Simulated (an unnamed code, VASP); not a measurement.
## Cross-check of Li26Br27 (V_Li) between VASP and the unnamed code

Wanted: the spread between two codes on one cell, functional and k mesh.

Program: the unnamed code. Level of theory: plane waves, with VASP 6.6.1 beside it; single point at PBEsol. Results are calculated unless marked as measured.

## 1. Set-up

The cell holds 53 atoms: 26 Li and 27 Br. Its edges and angles: a = 11.496 Å, b = 11.496 Å, c = 11.496 Å, α = 60.0°, β = 60.0°, γ = 60.0°. It derives from LiBr (LiBr (Fm-3m)). Nearest the centre at fractional (0.667, 0.667, 0.333): Br43 at 2.77 Å, Br40 at 2.78 Å, Br48 at 2.78 Å, Br42 at 2.78 Å, Br51 at 2.79 Å, Br49 at 2.79 Å, Li26 at 3.79 Å, Li17 at 3.79 Å. The cell carries charge +1.

## 2. VASP: single point, PBEsol

With cell and atoms fixed, the geometry can't cause a difference; cores, projectors, grids and the points listed under the comparison can.

Lines of VASP's logs that name or quote its potential files are left out.

The input asks for a relaxation, which ended at its first step since no free force or stress exceeded the threshold; so it serves as a single point.

File INCAR:

```
SYSTEM = Li26Br27
PREC = Normal
ENCUT = 300
EDIFF = 1E-05
NELM = 120
ISMEAR = 0
SIGMA = 0.05
LREAL = Auto
ALGO = Fast
GGA = PS
NELECT = 214
NBANDS = 144
ISPIN = 2
MAGMOM = 0 0 0 0 0 0 0 0 0 0 0 0 0 0 0 0 0 0 0 0 0 0 0 0 0 0 0 0 0 0 0 0 0 0 0 0 0 0 0 0.6 0 0.6 0.6 0 0 0 0 0.6 0 0 0 0 0
LORBIT = 11
LWAVE = True
LCHARG = .FALSE.
NCORE = 4
IBRION = 2
NSW = 40
ISIF = 2
EDIFFG = -0.03
POTIM = 0.4
MAXMIX = 40
ISYM = 0
```

File POSCAR:

```
Li26Br27
1.0
    0.0000000000      8.1289753872      8.1289753872
    8.1289753872      0.0000000000      8.1289753872
    8.1289753872      8.1289753872      0.0000000000
Li Br
26 27
Direct
    0.9994809749      0.0000800308      0.0003332555
    0.0003117080      0.0003218653      0.3323052196
    0.0003306093      0.0003936735      0.6669920286
    0.9995758493      0.3338730213      0.0003428298
    0.9971068088      0.3363176287      0.3332001196
    0.0001477323      0.3331599661      0.6669179837
    0.9967861649      0.6671543154      0.0031651240
    0.9968206665      0.6666962704      0.3334395953
    0.0002650460      0.6655595138      0.6670889113
    0.3337659308      0.9995041986      0.0004386759
    0.3360945852      0.9972681576      0.3326552601
    0.3338483191      0.9993307964      0.6657535419
    0.3329319010      0.3330008417      0.9997070204
    0.3328966588      0.3329897464      0.3343794731
    0.3339342882      0.3337972298      0.6661098399
    0.3329991632      0.6676269643      0.9997335425
    0.3367662778      0.6662891430      0.3335186862
    0.3365180144      0.6664004258      0.6634020256
    0.6666817157      0.9970517709      0.0030517576
    0.6660161051      0.9975473783      0.3337507752
    0.6657010465      0.0003004358      0.6670482668
    0.6677750295      0.3329467997      0.9996251606
    0.6671674298      0.3363808172      0.3329243328
    0.6671370526      0.3360560905      0.6637935836
    0.6671726760      0.6662757503      0.0027128173
    0.6667228248      0.6666057709      0.6631492941
    0.1669838851      0.1662986745      0.1673609602
    0.1672840900      0.1659647832      0.4994095379
    0.1666883340      0.1665334465      0.8334068022
    0.1666937225      0.5006188775      0.1663163116
    0.1677499060      0.5008058829      0.4991527546
    0.1674327405      0.5007184255      0.8326787455
    0.1667952328      0.8326377911      0.1672849938
    0.1664397615      0.8328785830      0.4999555823
    0.1666863465      0.8325711390      0.8334554794
    0.4992979924      0.1678275818      0.1661222649
    0.5007377356      0.1660178853      0.4993880062
    0.5007002902      0.1665025801      0.8334281063
    0.4999273589      0.4996642369      0.1667225129
    0.4958843843      0.4955825228      0.5042373398
    0.4998957387      0.5004833939      0.8331358713
    0.4956495567      0.8374626836      0.1618272532
    0.4960752582      0.8367720738      0.5040310214
    0.5005644899      0.8326784930      0.8322747531
    0.8326627853      0.1675088889      0.1674507900
    0.8338085167      0.1659624504      0.4998615425
    0.8326434839      0.1662935837      0.8336503366
    0.8386409927      0.4957160835      0.1618607702
    0.8387023066      0.4952908267      0.5048107695
    0.8325347384      0.5007849251      0.8336783385
    0.8383379484      0.8379996429      0.1619555238
    0.8329041942      0.8332508132      0.5005667426
    0.8338051515      0.8336682085      0.8328852385
```

File KPOINTS:

```
Automatic mesh
0
Gamma
1 1 1
0 0 0
```

Potentials, in the order of the species: Li and Br (PBE family, release 64).

Launch:

```
mpirun -np 4 vasp_gam
```

Numbers of over 12 decimals in the logs are rounded to 6 here.

Log:

```text
[banner, memory and clock lines left out]
running    4 mpi-ranks, on    1 nodes
[...]
|                                                                             |
|               ----> ADVICE to this user running VASP <----                  |
|                                                                             |
|     You enforced a specific xc type in the INCAR file but a different       |
|     [... a line on the potential file left out ...]
|     I HOPE YOU KNOW WHAT YOU ARE DOING!                                     |
|                                                                             |

 LDA part: xc-table for (Slater+PW92), standard interpolation
 POSCAR, INCAR and KPOINTS ok, starting setup
[...]
entering main loop
       N       E                     dE             d eps       ncg     rms          rms(c)
DAV:   1     0.152661252661E+04    0.15266E+04   -0.68483E+04   584   0.836E+02
DAV:   2     0.505716876326E+02   -0.14760E+04   -0.14035E+04   880   0.198E+02
DAV:   3    -0.172816265410E+03   -0.22339E+03   -0.22174E+03   680   0.826E+01
DAV:   4    -0.179314761965E+03   -0.64985E+01   -0.64837E+01   664   0.165E+01
DAV:   5    -0.179403926644E+03   -0.89165E-01   -0.89154E-01   664   0.205E+00BRMIX: very serious problems
 the old and the new charge density differ
 old charge density:   215.00000 new  213.99999
    0.816E+00
RMM:   6    -0.179064840477E+03    0.33909E+00   -0.13461E+00   576   0.190E+00    0.522E+00
RMM:   7    -0.179006847229E+03    0.57993E-01   -0.93980E-01   577   0.157E+00    0.328E+00
RMM:   8    -0.179074438513E+03   -0.67591E-01   -0.39688E-01   576   0.107E+00    0.156E+00
RMM:   9    -0.179092491952E+03   -0.18053E-01   -0.72348E-02   576   0.493E-01    0.804E-01
[...]
RMM:  18    -0.179094597327E+03   -0.32139E-03   -0.89583E-04   741   0.561E-02    0.220E-02
RMM:  19    -0.179094629891E+03   -0.32563E-04   -0.87146E-05   534   0.176E-02    0.151E-02
RMM:  20    -0.179094639726E+03   -0.98350E-05   -0.56654E-05   511   0.182E-02
   1 F= -.17909464E+03 E0= -.17906488E+03  d E =-.179095E+03  mag=     1.4652
[...]
reached required accuracy - stopping structural energy minimisation
 writing wavefunctions
```

Hardware: 4 MPI ranks of AMD EPYC 7R43 (Zen 3), shared host.

From OUTCAR (step 2):

```text
  FREE ENERGIE OF THE ION-ELECTRON SYSTEM (eV)
  ---------------------------------------------------
  free  energy   TOTEN  =      -179.0946397255 eV

  energy  without entropy=     -179.0351267586  energy(sigma->0) =     -179.06488324

 reached required accuracy - stopping structural energy minimisation

 magnetization (x)
# of ion       s       p       d       tot
------------------------------------------
    1       -0.000   0.001   0.000   0.001
    2       -0.000   0.000   0.000   0.000
    3       -0.000   0.000   0.000   0.000
    4       -0.000   0.001   0.000   0.001
    5       -0.000   0.000   0.000   0.000
    6       -0.000   0.001   0.000   0.001
    7       -0.000   0.000   0.000   0.000
    8       -0.000   0.000   0.000   0.000
    9       -0.000   0.000   0.000   0.000
   10       -0.000   0.001   0.000   0.001
   11       -0.000   0.000   0.000   0.000
   12       -0.000   0.001   0.000   0.001
   13       -0.000   0.000   0.000   0.000
[...]
--------------------------------------------------
tot          0.027   1.111  -0.000   1.138

[... 1 further part left out ...]
```

The cell is charged against a uniform background. The PAW data sets were made with PBE, which is usual practice but a small mismatch for other functionals.

(Continued in part 2 of 2.)

[Lines on the potential files, build, host, timing and source positions are cut from VASP's logs without a mark.]

[Logs are printed without paths, hosts, clocks, repeated set-up lines and the standing remarks that a program may print on its own settings, such as how far it seeks lower states.]

[Hosts, paths, dates, database ids (printed as entryN), source tags and the programs' standing remarks are cut or masked in the printed files.]
